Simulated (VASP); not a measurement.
# RuRh4 in VASP: reference runs

Aim: a first look at RuRh4 with PBE, on the cell as given.

All numbers are computed with VASP 6.6.1; they aren't measurements. Logs are shortened: lines on timing, memory, paths and dates and some standing lists are left out, and cuts for length are marked.

### Step 1. The cell of the first run

The cell holds a slab with vacuum, 10 atoms: a = 2.723 Å, b = 2.723 Å, c = 34.898 Å, α = 90.00°, β = 90.00°, γ = 120.00°.

### Step 2. Single point, PBE (the (0 0 1) slab of RuRh4, cut from the database cell, not relaxed)

File INCAR:

```
ALGO     = Normal         # electronic algorithm
DIPOL    = 0.5 0.5 0.500
EDIFF    = 1E-7           # SCF threshold, eV
ENCUT    = 520            # plane-wave cutoff, eV
GGA      = PE             # functional
IDIPOL   = 3            
ISIF     = 2              # what is computed and relaxed
ISMEAR   = -1             # smearing method
LASPH    = True           # aspherical terms in the spheres
LCHARG   = True           # write CHGCAR
LDIPOL   = True         
LELF     = True           # ELF
LREAL    = False          # projectors in reciprocal space
LVACPOTAV= True         
LVHAR    = True         
LWAVE    = False          # write WAVECAR
NBANDS   = 85             # bands
NELM     = 80             # most SCF steps
PREC     = Accurate       # precision mode
SIGMA    = 0.05           # smearing width, eV
```

File KPOINTS:

```
k-points
0
Gamma
  11 11 1
```

File POSCAR:

```
RuRh4
1.0
    2.7225481006      0.0000000000      0.0000000000
   -1.3612740503      2.3577958181      0.0000000000
    0.0000000000      0.0000000000     34.8981928695
Rh Ru
8 2
Direct
    0.0000000000      0.0000000000      0.2149108416
    0.3333333333      0.6666666667      0.2794183920
    0.0000000000      0.0000000000      0.4040174223
    0.3333333333      0.6666666667      0.4685249727
    0.6666666666      0.3333333333      0.5314750273
    0.0000000000      0.0000000000      0.5959825777
    0.6666666666      0.3333333333      0.7205816080
    0.0000000000      0.0000000000      0.7850891584
    0.6666666667      0.3333333333      0.3417179072
    0.3333333333      0.6666666667      0.6582820928
```

Potentials or basis: VASP PAW PBE potentials, release 64 (Rh_pv, Ru_pv).

On the command line:

```console
> cat potpaw_PBE.64/Rh_pv/POTCAR potpaw_PBE.64/Ru_pv/POTCAR > POTCAR
> mpirun -np 1 vasp_std > vasp.out
```

OUTCAR:

```text
EDIFF = 1E-7
   ENCUT = 520
   GGA = PE
   ISIF = 2
   ISMEAR = -1
   LASPH = True
   LREAL = False
   NELM = 80
   PREC = Accurate

 ion  position               nearest neighbor table
   1  0.000  0.000  0.215-   2 2.75   2 2.75   2 2.75
   2  0.333  0.667  0.279-   9 2.68   9 2.68   9 2.68   1 2.75   1 2.75   1 2.75
   3  0.000  0.000  0.404-   9 2.68   9 2.68   9 2.68   4 2.75   4 2.75   4 2.75
   4  0.333  0.667  0.469-   5 2.70   5 2.70   5 2.70   3 2.75   3 2.75   3 2.75
   5  0.667  0.333  0.531-   4 2.70   4 2.70   4 2.70   6 2.75   6 2.75   6 2.75
   6  0.000  0.000  0.596-  10 2.68  10 2.68  10 2.68   5 2.75   5 2.75   5 2.75
   7  0.667  0.333  0.721-  10 2.68  10 2.68  10 2.68   8 2.75   8 2.75   8 2.75
   8  0.000  0.000  0.785-   7 2.75   7 2.75   7 2.75
   9  0.667  0.333  0.342-   3 2.68   3 2.68   3 2.68   2 2.68   2 2.68   2 2.68
  10  0.333  0.667  0.658-   6 2.68   6 2.68   6 2.68   7 2.68   7 2.68   7 2.68

  LATTYP: Found a hexagonal cell.
 ALAT       =     2.7225481006
 C/A-ratio  =    12.8182098461

  Lattice vectors:

 A1 = (   2.7225481006,   0.0000000000,   0.0000000000)
 A2 = (  -1.3612740503,   2.3577958181,   0.0000000000)
 A3 = (   0.0000000000,   0.0000000000,  34.8981928695)

Analysis of symmetry for initial positions (statically):
=====================================================================
 Subroutine PRICEL returns:
 Original cell was already a primitive cell.

 Routine SETGRP: Setting up the symmetry group for a
 hexagonal supercell.

 Subroutine GETGRP returns: Found 12 space group operations
 (whereof 12 operations were pure point group operations)
 out of a pool of 24 trial point group operations.

The static configuration has the point symmetry D_3d.

Analysis of symmetry for dynamics (positions and initial velocities):
=====================================================================
 Subroutine PRICEL returns:
 Original cell was already a primitive cell.

 Routine SETGRP: Setting up the symmetry group for a
 hexagonal supercell.

 Subroutine GETGRP returns: Found 12 space group operations
 (whereof 12 operations were pure point group operations)
 out of a pool of 24 trial point group operations.

The dynamic configuration has the point symmetry D_3d.

 Subroutine INISYM returns: Found 12 space group operations
 (whereof 12 operations are pure point group operations),
 and found     1 'primitive' translations

----------------------------------------------------------------------------------------

                                     Primitive cell

  volume of cell :     224.0189

  direct lattice vectors                    reciprocal lattice vectors
     2.722548101  0.000000000  0.000000000     0.367302969  0.212062468  0.000000000
    -1.361274050  2.357795818  0.000000000     0.000000000  0.424124936  0.000000000
     0.000000000  0.000000000 34.898192870     0.000000000  0.000000000  0.028654779

  length of vectors
     2.722548101  2.722548101 34.898192870     0.424124936  0.424124936  0.028654779

  position of ions in fractional coordinates (direct lattice)
     0.000000000  0.000000000  0.214910842
     0.333333333  0.666666667  0.279418392
     0.000000000  0.000000000  0.404017422
     0.333333333  0.666666667  0.468524973
     0.666666667  0.333333333  0.531475027
     0.000000000  0.000000000  0.595982578
     0.666666667  0.333333333  0.720581608
     0.000000000  0.000000000  0.785089158
     0.666666667  0.333333333  0.341717907
     0.333333333  0.666666667  0.658282093

  ion indices of the primitive-cell ions
   primitive index   ion index
                 1           1
                 2           2
                 3           3
                 4           4
                 5           5
                 6           6
                 7           7
                 8           8
                 9           9
                10          10

----------------------------------------------------------------------------------------

 KPOINTS: k-points

Automatic generation of k-mesh.
 Grid dimensions read from file:
 generate k-points for:   11   11    1

 Generating k-lattice:

  Cartesian coordinates                     Fractional coordinates (reciprocal lattice)
     0.033391179  0.019278406  0.000000000     0.090909091  0.000000000  0.000000000
     0.000000000  0.038556812  0.000000000     0.000000000  0.090909091  0.000000000
     0.000000000  0.000000000  0.028654779     0.000000000  0.000000000  1.000000000

  Length of vectors
     0.038556812  0.038556812  0.028654779

  Shift w.r.t. Gamma in fractional coordinates (k-lattice)
     0.000000000  0.000000000  0.000000000

 Subroutine IBZKPT returns following result:
 ===========================================

 Found     16 irreducible k-points:

 Following reciprocal coordinates:
            Coordinates               Weight
  0.000000  0.000000  0.000000      1.000000
  0.090909 -0.000000  0.000000      6.000000
  0.181818  0.000000  0.000000      6.000000
  0.272727  0.000000  0.000000      6.000000
  0.363636  0.000000  0.000000      6.000000
  0.454545  0.000000  0.000000      6.000000
[... 8 lines left out ...]
  0.272727  0.272727  0.000000      6.000000
  0.363636  0.272727  0.000000      6.000000
   k-points           NKPTS =     16   k-points in BZ     NKDIM =     16   number of bands    NBANDS=     85
   number of dos      NEDOS =    301   number of ions     NIONS =     10
   total plane-waves  NPLWV = 108000
   dimension x,y,z NGX =    20 NGY =   20 NGZ =  270
   dimension x,y,z NGXF=    40 NGYF=   40 NGZF=  540
   ions per type =               8   2
   NGX,Y,Z   is equivalent  to a cutoff of  12.21, 12.21, 12.86 a.u.
   NGXF,Y,Z  is equivalent  to a cutoff of  24.43, 24.43, 25.72 a.u.
 SYSTEM =  unknown system
   PREC   = accura    normal or accurate (medium, high low for compatibility)
   ISTART =      0    job   : 0-new  1-cont  2-samecut
   ICHARG =      2    charge: 1-file 2-atom 10-const
   ISPIN  =      1    spin polarized calculation?
   LNONCOLLINEAR =      F non collinear calculations
   LSORBIT =      F    spin-orbit coupling
   LASPH  =      T    aspherical Exc in radial PAW
   ENCUT  =  520.0 eV  38.22 Ry    6.18 a.u.   5.06  5.06 64.89*2*pi/ulx,y,z
   NELM   =     80;   NELMIN=  2; NELMDL= -5     # of ELM steps
   EDIFF  = 0.1E-06   stopping-criterion for ELM
   LREAL  =      F    real-space projection
   EDIFFG = 0.1E-05   stopping-criterion for IOM
   NSW    =      0    number of steps for IOM
   IBRION =     -1    ionic relax: 0-MD 1-quasi-New 2-CG
   NFREE  =      0    steps in history (QN), initial steepest desc. (CG)
   ISIF   =      2    stress and relaxation
   ISYM   =      2    0-nonsym 1-usesym 2-fastsym
   POTIM  = 0.5000    time-step for ionic-motion
   TEBEG  =    0.0;   TEEND  =   0.0 temperature during run
   PSTRESS=    0.0 pullay stress
   NELECT =     148.0000    total number of electrons
   NUPDOWN=      -1.0000    fix difference up-down
   EMIN   =  10.00;   EMAX   =-10.00  energy-range for DOS
   EFERMI =   0.00;   METHOD = LEGACY
   ISMEAR =    -1;   SIGMA  =   0.05  broadening in eV -4-tet -1-fermi 0-gaus
   EFERMI_NEDOS =   21; number of points for ismear=-14 and -15
   IALGO  =     38    algorithm
   IMIX   =      4    mixing-type and parameters
     AMIX     =   0.40;   BMIX     =  1.00
     AMIX_MAG =   1.60;   BMIX_MAG =  1.00
  volume/ion in A,a.u.               =      22.40       151.18
  Fermi-wavevector in a.u.,A,eV,Ry     =   1.425828  2.694424 27.660451  2.032986
  Thomas-Fermi vector in A             =   2.546170
   LORBIT       =      0    0 simple, 1 ext, 2 COOP (PROOUT), +10 PAW based schemes
   GGA     = PE    functional components
   LHFCALC =     F    Hartree Fock is set to
   AEXX    =    0.0000 exact exchange contribution
   IVDW    =     0    specifies the selected vdW correction
   LEPSILON=     F    determine dielectric tensor
   LRPA    =     F    only Hartree local field effects (RPA)
 non-spin polarized calculation
  energy-cutoff  :      520.00
  volume of cell :      224.02
 maximum number of plane-waves:      6073
   NGX = 11   NGY = 11   NGZ =129

 number of electron     148.0000012 magnetization

 dipolmoment           0.000000      0.000000      0.000000 electrons x Angstroem

 Free energy of the ion-electron system (eV)
  ---------------------------------------------------
  ext. energy  EPLUGINS =         0.00000000
  ---------------------------------------------------
  free energy    TOTEN  =       -74.78521331 eV

  energy without entropy =      -74.64841605  energy(sigma->0) =      -74.71681468

 E-fermi :   5.3459     XC(G=0):  -9.2940

 val. band max:        5.3402247751   @ k =   0.2727   0.2727   0.0000
 cond. band min:       5.3483124491   @ k =   0.4545   0.0909   0.0000
 fundamental gap:      0.0080876740
 Fermi energy:         5.3459057080

 k-point     1 :       0.0000    0.0000    0.0000
  band No.  band energies     occupation
      1     -41.5431      2.00000
      2     -41.4342      2.00000
      3     -41.4231      2.00000
      4     -41.4149      2.00000
      5     -41.2418      2.00000
      6     -41.0706      2.00000
[... 77 lines left out ...]
     84       5.5427      0.03833
     85       5.5427      0.03833

 k-point     2 :       0.0909   -0.0000    0.0000
  band No.  band energies     occupation
      1     -41.5294      2.00000
      2     -41.4269      2.00000
      3     -41.4160      2.00000
      4     -41.4093      2.00000
      5     -41.2463      2.00000
      6     -41.1116      2.00000
[... 1221 lines left out ...]
     84       9.8768      0.00000
     85      10.5175      0.00000

 k-point    16 :       0.3636    0.2727    0.0000
  band No.  band energies     occupation
      1     -41.4771      2.00000
      2     -41.4650      2.00000
      3     -41.4646      2.00000
      4     -41.4489      2.00000
      5     -41.4295      2.00000
      6     -41.4285      2.00000
[... 77 lines left out ...]
     84      11.5046      0.00000
     85      11.6529      0.00000

------------------------ aborting loop because EDIFF is reached ----------------------------------------

  FORCE on cell =-STRESS in cart. coord.  units (eV):
  Direction    XX          YY          ZZ          XY          YZ          ZX
  --------------------------------------------------------------------------------------
  -------------------------------------------------------------------------------------
  Total       -6.4289529     -6.4289529     -3.3804007      0.0000000      0.0000000     -0.0000000
  in kB      -45.9796998    -45.9796998    -24.1765358      0.0000000      0.0000000     -0.0000000
  external PRESSURE =     -38.7119784 kB  Pullay stress =       0.0000000 kB

 VOLUME and BASIS-vectors are now :
 -----------------------------------------------------------------------------
  energy-cutoff  :      520.00
  volume of cell :      224.02
      direct lattice vectors                 reciprocal lattice vectors
     2.722548101  0.000000000  0.000000000     0.367302969  0.212062468  0.000000000
    -1.361274050  2.357795818  0.000000000     0.000000000  0.424124936  0.000000000
     0.000000000  0.000000000 34.898192870     0.000000000  0.000000000  0.028654779

 POSITION                                       TOTAL-FORCE (eV/Angst)
 -----------------------------------------------------------------------------------
      0.00000      0.00000      7.50000        -0.000000     -0.000000      0.408267
     -0.00000      1.57186      9.75120        -0.000000     -0.000000     -0.180880
      0.00000      0.00000     14.09948         0.000000      0.000000      0.107239
     -0.00000      1.57186     16.35067        -0.000000     -0.000000     -0.068716
      1.36127      0.78593     18.54752        -0.000000      0.000000      0.068716
      0.00000      0.00000     20.79871        -0.000000     -0.000000     -0.107239
      1.36127      0.78593     25.14700        -0.000000     -0.000000      0.180880
      0.00000      0.00000     27.39819         0.000000      0.000000     -0.408267
      1.36127      0.78593     11.92534         0.000000      0.000000     -0.236136
     -0.00000      1.57186     22.97286         0.000000     -0.000000      0.236136
 -----------------------------------------------------------------------------------
    total drift:                                0.000001     -0.000000     -0.000000

  FREE ENERGIE OF THE ION-ELECTRON SYSTEM (eV)
  ---------------------------------------------------
  free  energy   TOTEN  =       -74.7852133137 eV

  energy  without entropy=      -74.6484160490  energy(sigma->0) =      -74.71681468

 vacuum level on the upper side and lower side of the slab        10.579        10.579
```

It took 9.6 min on 1 thread of Intel Xeon Platinum 8488C (Sapphire Rapids), shared host; peak memory 0.44 GiB.

What came out:

- Free energy: -74.7852 eV
- Largest force: 0.408 eV/Å
- Band gap on the k mesh: none (metal or under the smearing width)
- Work function of the upper face: 5.23 eV
- Work function of the lower face: 5.23 eV

Forces in eV/Å, atoms in the order of the input:
```
Rh   0.000  0.000  0.408
Rh   0.000  0.000 -0.181
Rh   0.000  0.000  0.107
Rh   0.000  0.000 -0.069
Rh   0.000  0.000  0.069
Rh   0.000  0.000 -0.107
Rh   0.000  0.000  0.181
Rh   0.000  0.000 -0.408
Ru   0.000  0.000 -0.236
Ru   0.000  0.000  0.236
```
